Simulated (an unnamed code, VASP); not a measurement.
**CuCl in two plane-wave programs**

One calculation is typed for both programs; each brings its own data sets. How far apart do they land? The cell is taken from a series of runs on this material, whose earlier steps may have relaxed, scaled, displaced or heated it; both programs get it as it stands.

Method: plane waves, with VASP 6.6.1 beside it; RPBE, in the unnamed code.

### Step 1. Set-up

It takes space group P6_3mc (No. 186, hexagonal). Conventional cell: a = 3.910 Å, b = 3.910 Å, c = 6.420 Å, α = 90.00°, β = 90.00°, γ = 120.00°. Nearest to Cu lie 4 Cl at 2.38 to 2.47 Å. Nearest to Cl lie 4 Cu at 2.38 to 2.47 Å. Farther neighbours and most contacts between anions are not listed.

As a file:

```cif
data_structure
_symmetry_space_group_name_H-M 'P 1'
_symmetry_Int_Tables_number 1
_cell_length_a 3.9100
_cell_length_b 3.9100
_cell_length_c 6.4200
_cell_angle_alpha 90.000
_cell_angle_beta 90.000
_cell_angle_gamma 120.000
_cell_volume 85.00
loop_
_atom_site_label
_atom_site_type_symbol
_atom_site_fract_x
_atom_site_fract_y
_atom_site_fract_z
_atom_site_occupancy
Cu1 Cu 0.33333 0.66667 0.00000 1
Cu2 Cu 0.66667 0.33333 0.50000 1
Cl3 Cl 0.33333 0.66667 0.38500 1
Cl4 Cl 0.66667 0.33333 0.88500 1
```

### Step 2. VASP: relaxation of cell and atoms, RPBE

The relaxed volume is the usual yardstick between codes: in a stiff, nearly cubic crystal its relative difference is about their pressure difference at one cell divided by the bulk modulus.

Lines of VASP's logs that name or quote its potential files are left out.

The input, INCAR:

```
SYSTEM = CuCl
PREC = Accurate
ENCUT = 600
EDIFF = 1E-07
NELM = 120
ISMEAR = 0
SIGMA = 0.02
LREAL = .FALSE.
ALGO = Normal
GGA = RP
NBANDS = 24
LASPH = .TRUE.
LORBIT = 11
LWAVE = .FALSE.
LCHARG = .FALSE.
ISIF = 3
IBRION = 2
NSW = 80
EDIFFG = -0.005
GGA_COMPAT = .FALSE.
NELMIN = 4
EFERMI = MIDGAP
KPAR = 2
```

The input, POSCAR:

```
CuCl
1.0
    3.9100000000      0.0000000000      0.0000000000
   -1.9550000000      3.3861590000      0.0000000000
    0.0000000000      0.0000000000      6.4200000000
Cu Cl
2 2
Direct
    0.3333334318      0.6666668635      0.0000000000
    0.6666667159      0.3333334318      0.5000000000
    0.3333334318      0.6666668635      0.3850000000
    0.6666667159      0.3333334318      0.8850000000
```

The input, KPOINTS:

```
Automatic mesh
0
Gamma
9 9 6
0 0 0
```

Potentials, in the order of the species: Cu and Cl (PBE family, release 64).

On the command line:

```bash
> mpirun -np 2 vasp_std
```

Numbers of over 12 decimals in the logs are rounded to 6 here.

Log:

```text
[banner, memory and clock lines left out]
running    2 mpi-ranks, on    1 nodes
 distrk:  each k-point on    1 cores,    2 groups
 distr:  one band on    1 cores,    1 groups

 POSCAR found type information on POSCAR CuCl
 POSCAR found :  2 types and       4 ions
|                                                                             |
|               ----> ADVICE to this user running VASP <----                  |
|                                                                             |
|     You enforced a specific xc type in the INCAR file but a different       |
|     [... a line on the potential file left out ...]
|     I HOPE YOU KNOW WHAT YOU ARE DOING!                                     |
|                                                                             |

 LDA part: xc-table for (Slater+PW92), standard interpolation
 POSCAR, INCAR and KPOINTS ok, starting setup
 FFT: planning ... GRIDC
 FFT: planning ... GRID_SOFT
 FFT: planning ... GRID
 WAVECAR not read
 entering main loop
       N       E                     dE             d eps       ncg     rms          rms(c)
DAV:   1     0.326554511720E+03    0.32655E+03   -0.17810E+04  2304   0.203E+03
DAV:   2     0.333646550457E+02   -0.29319E+03   -0.28106E+03  2336   0.381E+02
DAV:   3    -0.985111619485E+01   -0.43216E+02   -0.42443E+02  3400   0.162E+02
DAV:   4    -0.115705418081E+02   -0.17194E+01   -0.17152E+01  2824   0.320E+01
DAV:   5    -0.116458282372E+02   -0.75286E-01   -0.75250E-01  3488   0.621E+00    0.651E+00
DAV:   6    -0.113786126416E+02    0.26722E+00   -0.27269E+00  3824   0.325E+01    0.414E+00
DAV:   7    -0.113070951028E+02    0.71518E-01   -0.98101E-01  3016   0.190E+01    0.267E+00
DAV:   8    -0.113066973208E+02    0.39778E-03   -0.35011E-02  3824   0.258E+00    0.667E-01
DAV:   9    -0.113083392216E+02   -0.16419E-02   -0.11653E-02  3656   0.158E+00    0.161E-01
DAV:  10    -0.113087535638E+02   -0.41434E-03   -0.96074E-04  3744   0.437E-01    0.911E-02
DAV:  11    -0.113093534013E+02   -0.59984E-03   -0.10958E-03  2552   0.303E-01    0.290E-02
DAV:  12    -0.113093719555E+02   -0.18554E-04   -0.49064E-05  3464   0.525E-02    0.318E-02
DAV:  13    -0.113093805964E+02   -0.86410E-05   -0.43041E-05  3024   0.554E-02    0.154E-02
DAV:  14    -0.113093803066E+02    0.28989E-06   -0.48946E-06  3824   0.329E-02    0.100E-02
DAV:  15    -0.113093798201E+02    0.48646E-06   -0.18461E-07  2096   0.990E-03    0.523E-03
DAV:  16    -0.113093793993E+02    0.42081E-06   -0.13141E-06  2960   0.827E-03    0.175E-03
DAV:  17    -0.113093794494E+02   -0.50107E-07   -0.59987E-08  1928   0.246E-03
   1 F= -.11309379E+02 E0= -.11309379E+02  d E =-.113094E+02
[... from here on, the cycles between the ionic steps are left out ...]
   2 F= -.11311190E+02 E0= -.11311190E+02  d E =-.181072E-02
   5 F= -.11312321E+02 E0= -.11312321E+02  d E =-.671802E-03
   6 F= -.11312930E+02 E0= -.11312930E+02  d E =-.128142E-02
   7 F= -.11312983E+02 E0= -.11312983E+02  d E =-.133381E-02
   8 F= -.11313618E+02 E0= -.11313618E+02  d E =-.634898E-03
   9 F= -.11314913E+02 E0= -.11314913E+02  d E =-.192993E-02
  10 F= -.11314431E+02 E0= -.11314431E+02  d E =-.144805E-02
  11 F= -.11315227E+02 E0= -.11315227E+02  d E =-.224373E-02
  12 F= -.11315057E+02 E0= -.11315057E+02  d E =0.169272E-03
 trial-energy change:    0.000169  1 .order    0.000184   -0.001369    0.001737
 step:   1.6101(harm=  1.5845)  dis= 0.00129  next Energy=   -11.315534 (dE=-0.308E-03)
 bond charge predicted
       N       E                     dE             d eps       ncg     rms          rms(c)
DAV:   1    -0.113364110839E+02   -0.21354E-01   -0.45804E-01  2704   0.101E+01    0.114E+00
DAV:   2    -0.113211940667E+02    0.15217E-01   -0.18376E-01  2688   0.834E+00    0.368E-01
DAV:   3    -0.113162128561E+02    0.49812E-02   -0.29485E-02  3176   0.393E+00    0.210E-01
DAV:   4    -0.113156351043E+02    0.57775E-03   -0.22597E-03  3328   0.388E-01    0.109E-01
DAV:   5    -0.113155431153E+02    0.91989E-04   -0.36641E-04  3488   0.419E-01    0.464E-02
DAV:   6    -0.113155284670E+02    0.14648E-04   -0.12199E-04  3392   0.139E-01    0.136E-02
DAV:   7    -0.113155262954E+02    0.21716E-05   -0.11753E-05  3272   0.460E-02    0.697E-03
DAV:   8    -0.113155263879E+02   -0.92534E-07   -0.13248E-06  3376   0.158E-02    0.193E-03
DAV:   9    -0.113155263873E+02    0.68485E-09   -0.19286E-07  2200   0.813E-03
  13 F= -.11315526E+02 E0= -.11315526E+02  d E =-.299784E-03
 curvature:  -1.02 expect dE=-0.905E-05 dE for cont linesearch -0.677E-08
 trial: gam= 0.03968 g(F)=  0.345E-06 g(S)=  0.855E-05 ort =-0.180E-05 (trialstep = 0.320E+01)
 search vector abs. value=  0.952E-05
 reached required accuracy - stopping structural energy minimisation
```

Parts of OUTCAR (step 2):

```text
ion  position               nearest neighbor table
   1  0.333  0.667  0.000-   4 2.38   4 2.38   4 2.38   3 2.47
   2  0.667  0.333  0.500-   3 2.38   3 2.38   3 2.38   4 2.47
   3  0.333  0.667  0.385-   2 2.38   2 2.38   2 2.38   1 2.47
   4  0.667  0.333  0.885-   1 2.38   1 2.38   1 2.38   2 2.47

  LATTYP: Found a hexagonal cell.
 ALAT       =     3.9100000000
 C/A-ratio  =     1.6419437340

 Subroutine GETGRP returns: Found 12 space group operations
 (whereof  6 operations were pure point group operations)

The static configuration has the point symmetry C_3v.
 The point group associated with its full space group is C_6v.

 Found     48 irreducible k-points:

   k-points           NKPTS =     48   k-points in BZ     NKDIM =     48   number of bands    NBANDS=     24

   dimension x,y,z NGX =    32 NGY =   32 NGZ =   54
   dimension x,y,z NGXF=    64 NGYF=   64 NGZF=  108

   ENCUT  =  600.0 eV  44.10 Ry    6.64 a.u.   7.81  7.81 12.82*2*pi/ulx,y,z

   NELECT =      36.0000    total number of electrons

 k-points in reciprocal lattice and weights: Automatic mesh
   0.00000000  0.00000000  0.00000000       0.002
   0.11111111  0.00000000  0.00000000       0.012
   0.22222222  0.00000000  0.00000000       0.012
   0.33333333  0.00000000  0.00000000       0.012
   0.44444444  0.00000000  0.00000000       0.012
   0.11111111  0.11111111  0.00000000       0.012
   0.22222222  0.11111111  0.00000000       0.025
   0.33333333  0.11111111  0.00000000       0.025
   0.44444444  0.11111111  0.00000000       0.012
[...]
0.33333333  0.22222222  0.50000000       0.025
   0.33333333  0.33333333  0.50000000       0.004

 average (electrostatic) potential at core
       1 -66.4996       2 -66.4995       3 -93.5610       4 -93.5609

 E-fermi :   3.6781

 k-point     1 :       0.0000    0.0000    0.0000
  band No.  band energies     occupation
    ...
     14       2.8991      2.00000
     15       2.8991      2.00000
     16       3.3376      2.00000
     17       3.3834      2.00000
     18       3.3834      2.00000
     19       3.9727      0.00000
     20       6.1576      0.00000
     21      10.0993      0.00000
     22      10.1687      0.00000
     23      10.1687      0.00000
    ...

 k-point     2 :       0.1111    0.0000    0.0000
  band No.  band energies     occupation
    ...
     14       2.7901      2.00000
     15       2.8446      2.00000
     16       3.1813      2.00000
     17       3.3001      2.00000
     18       3.3429      2.00000
     19       4.4283      0.00000
     20       6.4951      0.00000
     21       9.6612      0.00000
     22      10.0833      0.00000
     23      10.3289      0.00000
    ...

 k-point     3 :       0.2222    0.0000    0.0000
  band No.  band energies     occupation
    ...
     14       2.5797      2.00000
     15       2.7141      2.00000
     16       2.9251      2.00000
     17       3.1828      2.00000
     18       3.2312      2.00000
     19       5.2786      0.00000
     20       7.1419      0.00000
     21       8.8614      0.00000
     22       9.8529      0.00000
     23      10.4094      0.00000
    ...

  Total       -0.0180714     -0.0180714      0.0074543      0.0000000     -0.0000000      0.0000000
  in kB       -0.3387825     -0.3387824      0.1397444      0.0000000     -0.0000000      0.0000000
  external PRESSURE =      -0.1792735 kB  Pullay stress =       0.0000000 kB

  energy-cutoff  :      600.00
  volume of cell :       85.46
      direct lattice vectors                 reciprocal lattice vectors
     3.913829819  0.000000000  0.000000000     0.255504211  0.147515439  0.000000000
    -1.956914910  3.389475720 -0.000000000    -0.000000000  0.295030879  0.000000000
    -0.000000000 -0.000000000  6.442400954    -0.000000000  0.000000000  0.155221634

 POSITION                                       TOTAL-FORCE (eV/Angst)
 -----------------------------------------------------------------------------------
      0.00000      2.25965      0.04704        -0.000000      0.000000     -0.001337
      1.95691      1.12983      3.26824         0.000000      0.000000     -0.001337
      0.00000      2.25965      2.43329         0.000000     -0.000000      0.001337
      1.95691      1.12983      5.65449        -0.000000     -0.000000      0.001337
 -----------------------------------------------------------------------------------
    total drift:                               -0.000000     -0.000675     -0.000875

  FREE ENERGIE OF THE ION-ELECTRON SYSTEM (eV)
  ---------------------------------------------------
  free  energy   TOTEN  =       -11.3155263873 eV

  energy  without entropy=      -11.3155263873  energy(sigma->0) =      -11.31552639

 reached required accuracy - stopping structural energy minimisation

 total charge
# of ion       s       p       d       tot
------------------------------------------
    1        0.244   0.209   9.400   9.854
    2        0.244   0.209   9.400   9.854
    3        1.593   3.513   0.000   5.106
    4        1.593   3.513   0.000   5.106
--------------------------------------------------
tot          3.674   7.444  18.801  29.918

[... 3 further parts left out ...]
```

CONTCAR:

```
CuCl
   1.00000000000000
     3.9138298192954157    0.0000000000000000    0.0000000000000000
    -1.9569149096477079    3.3894757200060748   -0.0000000000000000
    -0.0000000000000000   -0.0000000000000000    6.4424009541735403
  Cu              Cl
     2     2
Direct
     0.3333334317999999    0.6666668634999979    0.0073014398966649
     0.6666667158999999    0.3333334317999999    0.5073014398966650
     0.3333334317999999    0.6666668634999979    0.3776985601033332
     0.6666667158999999    0.3333334317999999    0.8776985601033330
```

This run has no spin polarisation, so a moment on Cu, if there is one, isn't seen. The run keeps the 12 symmetry operations of its start, so it cannot find a distortion of lower symmetry.

[end of part 1 of 2]

[Lines on the potential files, build, host, timing and source positions are cut from VASP's logs without a mark.]

[Logs are printed without paths, hosts, clocks, repeated set-up lines and the standing remarks that a program may print on its own settings, such as how far it seeks lower states.]

[Hosts, paths, dates, database ids (printed as entryN), source tags and the programs' standing remarks are cut or masked in the printed files.]

[VASP runs that did not converge can be left out without a line of their own.]
